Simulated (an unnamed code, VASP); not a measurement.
# In2O3 in two plane-wave programs

Aim: how closely do two programs agree when they are given the same cell, functional and k mesh?

Main program and level: unnamed code; plane waves, with VASP 6.6.1 beside it; band structure at PBE, band structure at r2SCAN and band structure at r2SCAN, spin-orbit coupling.

### 1. Starting point

Symmetry: R-3c, No. 167, trigonal system. The conventional cell has a = 5.487 Å, b = 5.487 Å, c = 14.510 Å, α = 90.00°, β = 90.00°, γ = 120.00°. In has 6 O at 2.12 to 2.25 Å nearest. Nearest to O lie 4 In at 2.12 to 2.25 Å. Farther neighbours and most contacts between anions are not listed.

### 2. VASP: band structure, PBE

Levels along a path test the potential and the projectors away from the mesh points.

Lines of VASP's logs that name or quote its potential files are left out.

Contents of INCAR:

```
SYSTEM = In2O3
PREC = Accurate
ENCUT = 460
EDIFF = 1E-06
NELM = 100
ISMEAR = 0
SIGMA = 0.03
LREAL = .FALSE.
ALGO = Normal
GGA = PE
NBANDS = 68
LORBIT = 11
LWAVE = .FALSE.
LCHARG = .FALSE.
KPAR = 16
LASPH = .TRUE.
```

Contents of POSCAR:

```
In2O3
1.0
    2.7435000000      1.5839604635      4.8366666667
   -2.7435000000      1.5839604635      4.8366666667
    0.0000000000     -3.1679209270      4.8366666667
In O
4 6
Direct
    0.8570255814      0.8570255814      0.8570255814
    0.6429744186      0.6429744186      0.6429744186
    0.1429744186      0.1429744186      0.1429744186
    0.3570255814      0.3570255814      0.3570255814
    0.0459967389      0.7500000000      0.4540032611
    0.7500000000      0.4540032611      0.0459967389
    0.4540032611      0.0459967389      0.7500000000
    0.9540032611      0.2500000000      0.5459967389
    0.2500000000      0.5459967389      0.9540032611
    0.5459967389      0.9540032611      0.2500000000
```

Contents of KPOINTS:

```
Automatic mesh
0
Gamma
6 6 6
0 0 0
```

Contents of KPOINTS_OPT:

```
Line mode
8
Line-mode
Reciprocal
  0.00000000   0.00000000   0.00000000 GAMMA
  0.50000000   0.00000000   0.00000000 L

  0.50000000   0.00000000   0.00000000 L
  0.50000000   0.23816651  -0.23816651 B1

  0.76183349   0.50000000   0.23816651 B
  0.50000000   0.50000000   0.50000000 Z

  0.50000000   0.50000000   0.50000000 Z
  0.00000000   0.00000000   0.00000000 GAMMA

  0.00000000   0.00000000   0.00000000 GAMMA
  0.36908326   0.00000000  -0.36908326 X

  0.63091674   0.36908326   0.00000000 Q
  0.50000000   0.50000000   0.00000000 F

  0.50000000   0.50000000   0.00000000 F
  0.63091674   0.63091674   0.23816651 P1

  0.63091674   0.63091674   0.23816651 P1
  0.50000000   0.50000000   0.50000000 Z

  0.50000000   0.00000000   0.00000000 L
  0.76183349   0.36908326   0.36908326 P
```

PAW data sets: In_d and O (PBE family, release 64).

Started as:

```
$ mpirun -np 16 vasp_std
```

Numbers of over 12 decimals in the logs are rounded to 6 here.

Log:

```text
[banner, memory and clock lines left out]
running   16 mpi-ranks, on    1 nodes
 distrk:  each k-point on    1 cores,   16 groups
 distr:  one band on    1 cores,    1 groups

 POSCAR found type information on POSCAR InO
 POSCAR found :  2 types and      10 ions
|                                                                             |
|           W    W    AA    RRRRR   N    N  II  N    N   GGGG   !!!           |
|           W    W   A  A   R    R  NN   N  II  NN   N  G    G  !!!           |
|           W    W  A    A  R    R  N N  N  II  N N  N  G       !!!           |
|           W WW W  AAAAAA  RRRRR   N  N N  II  N  N N  G  GGG   !            |
|           WW  WW  A    A  R   R   N   NN  II  N   NN  G    G                |
|           W    W  A    A  R    R  N    N  II  N    N   GGGG   !!!           |
|                                                                             |
|     For optimal performance we recommend to set                             |
|       NCORE = 2 up to number-of-cores-per-socket                            |
|     NCORE specifies how many cores store one orbital (NPAR=cpu/NCORE).      |
|     This setting can greatly improve the performance of VASP for DFT.       |
|     The default, NCORE=1 might be grossly inefficient on modern             |
|     multi-core architectures or massively parallel machines. Do your        |
|     Unfortunately you need to use the default for GW and RPA                |
|     calculations (for HF NCORE is supported but not extensively tested      |
|     yet).                                                                   |
|                                                                             |

 LDA part: xc-table for (Slater+PW92), standard interpolation
 POSCAR, INCAR and KPOINTS ok, starting setup
 FFT: planning ... GRIDC
 FFT: planning ... GRID_SOFT
 FFT: planning ... GRID
 WAVECAR not read
 entering main loop
       N       E                     dE             d eps       ncg     rms          rms(c)
DAV:   1     0.116951029959E+04    0.11695E+04   -0.35516E+04  4716   0.173E+03
DAV:   2     0.174622915399E+03   -0.99489E+03   -0.90198E+03  4456   0.506E+02
DAV:   3    -0.495242480139E+02   -0.22415E+03   -0.21460E+03  4816   0.214E+02
DAV:   4    -0.649228511450E+02   -0.15399E+02   -0.15222E+02  5256   0.651E+01
DAV:   5    -0.653587419037E+02   -0.43589E+00   -0.43552E+00  5328   0.108E+01    0.237E+01
DAV:   6    -0.552740495393E+02    0.10085E+02   -0.22690E+01  6720   0.502E+01    0.166E+01
DAV:   7    -0.553715081149E+02   -0.97459E-01   -0.30407E+00  4628   0.923E+00    0.426E+00
DAV:   8    -0.553246467253E+02    0.46861E-01   -0.19107E-01  6232   0.232E+00    0.229E+00
DAV:   9    -0.553116885642E+02    0.12958E-01   -0.36573E-02  6408   0.199E+00    0.447E-01
DAV:  10    -0.553109012313E+02    0.78733E-03   -0.11390E-02  5856   0.980E-01    0.992E-02
DAV:  11    -0.553113766871E+02   -0.47546E-03   -0.12316E-03  5708   0.227E-01    0.674E-02
DAV:  12    -0.553114768496E+02   -0.10016E-03   -0.11978E-04  4992   0.838E-02    0.303E-02
DAV:  13    -0.553114743531E+02    0.24965E-05   -0.14879E-05  6136   0.229E-02    0.285E-02
DAV:  14    -0.553114750083E+02   -0.65517E-06   -0.15930E-06  3692   0.896E-03
   1 F= -.55311475E+02 E0= -.55311475E+02  d E =-.231153E-14
 Start KPOINTS_OPT (optional k-point list driver)
k-point batch [1-32\72]
       N       E                     dE             ncg
DAV:   1     0.298393035767E+05   -0.15984E+05     4764
DAV:   2    -0.824636435786E+03   -0.30664E+05     4400
DAV:   3    -0.765313135166E+04   -0.68285E+04     4876
DAV:   4    -0.813721198351E+04   -0.48408E+03     5324
DAV:   5    -0.815109153496E+04   -0.13880E+02     5504
DAV:   6    -0.815187058107E+04   -0.77905E+00     6204
DAV:   7    -0.815188363007E+04   -0.13049E-01     6008
DAV:   8    -0.815188403392E+04   -0.40385E-03     6212
DAV:   9    -0.815188404360E+04   -0.96775E-05     4768
DAV:  10    -0.815188404426E+04   -0.65702E-06     2864
[...]
k-point batch [65-72\72]
       N       E                     dE             ncg
DAV:   1     0.571075854632E+05   -0.81646E+04     1168
DAV:   2     0.493863663555E+05   -0.77212E+04     1104
DAV:   3     0.476471468302E+05   -0.17392E+04     1196
DAV:   4     0.475218972679E+05   -0.12525E+03     1320
DAV:   5     0.475183525922E+05   -0.35447E+01     1376
DAV:   6     0.475181557668E+05   -0.19683E+00     1496
DAV:   7     0.475181512383E+05   -0.45285E-02     1520
DAV:   8     0.475181511358E+05   -0.10252E-03     1520
DAV:   9     0.475181511332E+05   -0.25596E-05     1224
DAV:  10     0.475181511331E+05   -0.15811E-06      688
```

OUTCAR, selected parts (step 2):

```text
ion  position               nearest neighbor table
   1  0.857  0.857  0.857-   8 2.12  10 2.12   9 2.12   6 2.25   5 2.25   7 2.25   2 3.11   3 3.24
                             3 3.24   3 3.24   2 3.61   2 3.61   2 3.61   4 3.99   4 3.99   4 3.99
   2  0.643  0.643  0.643-   9 2.12  10 2.12   8 2.12   6 2.25   5 2.25   7 2.25   1 3.11   4 3.24
                             4 3.24   4 3.24   1 3.61   1 3.61   1 3.61   3 3.99   3 3.99   3 3.99
   3  0.143  0.143  0.143-   5 2.12   7 2.12   6 2.12   8 2.25   9 2.25  10 2.25   4 3.11   1 3.24
                             1 3.24   1 3.24   4 3.61   4 3.61   4 3.61   2 3.99   2 3.99   2 3.99
   4  0.357  0.357  0.357-   6 2.12   7 2.12   5 2.12   8 2.25   9 2.25  10 2.25   3 3.11   2 3.24
                             2 3.24   2 3.24   3 3.61   3 3.61   3 3.61   1 3.99   1 3.99   1 3.99
   5  0.046  0.750  0.454-   3 2.12   4 2.12   1 2.25   2 2.25
   6  0.750  0.454  0.046-   4 2.12   3 2.12   1 2.25   2 2.25
   7  0.454  0.046  0.750-   3 2.12   4 2.12   1 2.25   2 2.25
   8  0.954  0.250  0.546-   1 2.12   2 2.12   3 2.25   4 2.25
   9  0.250  0.546  0.954-   2 2.12   1 2.12   3 2.25   4 2.25
  10  0.546  0.954  0.250-   1 2.12   2 2.12   3 2.25   4 2.25

  LATTYP: Found a trigonal (rhomboedric) cell.
 ALAT       =     5.7817875648
 COS(alpha) =     0.5496857780

 Subroutine GETGRP returns: Found 12 space group operations
 (whereof  6 operations were pure point group operations)

The static configuration has the point symmetry S_6 .
 The point group associated with its full space group is D_3d.

 Found     32 irreducible k-points:

   k-points           NKPTS =     32   k-points in BZ     NKDIM =     32   number of bands    NBANDS=     68

   dimension x,y,z NGX =    40 NGY =   40 NGZ =   40
   dimension x,y,z NGXF=    80 NGYF=   80 NGZF=   80

   ENCUT  =  460.0 eV  33.81 Ry    5.81 a.u.  10.11 10.11 10.11*2*pi/ulx,y,z

   NELECT =      88.0000    total number of electrons

 k-points in reciprocal lattice and weights: Automatic mesh
   0.00000000  0.00000000  0.00000000       0.005
   0.16666667 -0.00000000  0.00000000       0.028
   0.33333333 -0.00000000  0.00000000       0.028
   0.50000000 -0.00000000  0.00000000       0.014
   0.16666667  0.16666667  0.00000000       0.028
   0.33333333  0.16666667 -0.00000000       0.056
   0.50000000  0.16666667  0.00000000       0.056
  -0.33333333  0.16666667 -0.00000000       0.056
  -0.16666667  0.16666667  0.00000000       0.028
[...]
-0.33333333  0.50000000  0.33333333       0.028
   0.50000000  0.50000000  0.50000000       0.005

 average (electrostatic) potential at core
       1 -92.9883       2 -92.9883       3 -92.9883       4 -92.9883       5 -67.7406
       6 -67.7406       7 -67.7406       8 -67.7406       9 -67.7406      10 -67.7406

 E-fermi :   5.7829

 k-point     1 :       0.0000    0.0000    0.0000
  band No.  band energies     occupation
    ...
     40       5.2366      2.00000
     41       5.3695      2.00000
     42       5.3695      2.00000
     43       5.5950      2.00000
     44       5.5950      2.00000
     45       6.9236      0.00000
     46      11.1756      0.00000
     47      11.9262      0.00000
     48      12.9425      0.00000
     49      14.8702      0.00000
    ...

 k-point     2 :       0.1667   -0.0000    0.0000
  band No.  band energies     occupation
    ...
     40       5.1369      2.00000
     41       5.3631      2.00000
     42       5.4311      2.00000
     43       5.4335      2.00000
     44       5.5741      2.00000
     45       7.8002      0.00000
     46      11.4865      0.00000
     47      11.7843      0.00000
     48      12.6594      0.00000
     49      13.8917      0.00000
    ...

 k-point     3 :       0.3333   -0.0000    0.0000
  band No.  band energies     occupation
    ...
     40       5.0009      2.00000
     41       5.0128      2.00000
     42       5.0974      2.00000
     43       5.4914      2.00000
     44       5.6287      2.00000
     45       9.2266      0.00000
     46      11.5508      0.00000
     47      11.6708      0.00000
     48      11.9524      0.00000
     49      13.5163      0.00000
    ...

  Total        6.8004760      6.8004760      6.0141721     -0.0000000     -0.0000000     -0.0000000
  in kB       86.3978997     86.3978997     76.4081564     -0.0000000     -0.0000000     -0.0000000
  external PRESSURE =      83.0679853 kB  Pullay stress =       0.0000000 kB

  energy-cutoff  :      460.00
  volume of cell :      126.11
      direct lattice vectors                 reciprocal lattice vectors
     2.743500000  1.583960463  4.836666667     0.182248952  0.105221482  0.068917988
    -2.743500000  1.583960463  4.836666667    -0.182248952  0.105221482  0.068917988
     0.000000000 -3.167920927  4.836666667     0.000000000 -0.210442963  0.068917988

 POSITION                                       TOTAL-FORCE (eV/Angst)
 -----------------------------------------------------------------------------------
      0.00000      0.00000     12.43544         0.000000     -0.000000      0.148196
      0.00000      0.00000      9.32956         0.000000     -0.000000     -0.148196
      0.00000      0.00000      2.07456         0.000000     -0.000000     -0.148196
      0.00000      0.00000      5.18044         0.000000     -0.000000      0.148196
     -1.93143     -0.17742      6.04583         0.020939      0.036268      0.000000
      0.81207      1.76138      6.04583         0.020939     -0.036268      0.000000
      1.11937     -1.58396      6.04583        -0.041878     -0.000000     -0.000000
      1.93143      0.17742      8.46417        -0.020939     -0.036268      0.000000
     -0.81207     -1.76138      8.46417        -0.020939      0.036268      0.000000
     -1.11937      1.58396      8.46417         0.041878     -0.000000     -0.000000
 -----------------------------------------------------------------------------------
    total drift:                                0.000000     -0.000000     -0.000000

  FREE ENERGIE OF THE ION-ELECTRON SYSTEM (eV)
  ---------------------------------------------------
  free  energy   TOTEN  =       -55.3114750083 eV

  energy  without entropy=      -55.3114750083  energy(sigma->0) =      -55.31147501

 total charge
# of ion       s       p       d       tot
------------------------------------------
    1        0.644   0.658  10.070  11.372
    2        0.644   0.658  10.070  11.372
    3        0.644   0.658  10.070  11.372
    4        0.644   0.658  10.070  11.372
    5        1.572   3.456   0.000   5.028
    6        1.572   3.456   0.000   5.028
    7        1.572   3.456   0.000   5.028
    8        1.572   3.456   0.000   5.028
    9        1.572   3.456   0.000   5.028
   10        1.572   3.456   0.000   5.028
--------------------------------------------------
tot         12.005  23.369  40.281  75.655

[... 3 further parts left out ...]
```

The run ends at a pressure of 8.31 GPa, with forces up to 0.15 eV/Å.

(Part 1 of 3 ends here.)

[Lines on the potential files, build, host, timing and source positions are cut from VASP's logs without a mark.]

[Logs are printed without paths, hosts, clocks, repeated set-up lines and the standing remarks that a program may print on its own settings, such as how far it seeks lower states.]

[Hosts, paths, dates, database ids (printed as entryN), source tags and the programs' standing remarks are cut or masked in the printed files.]
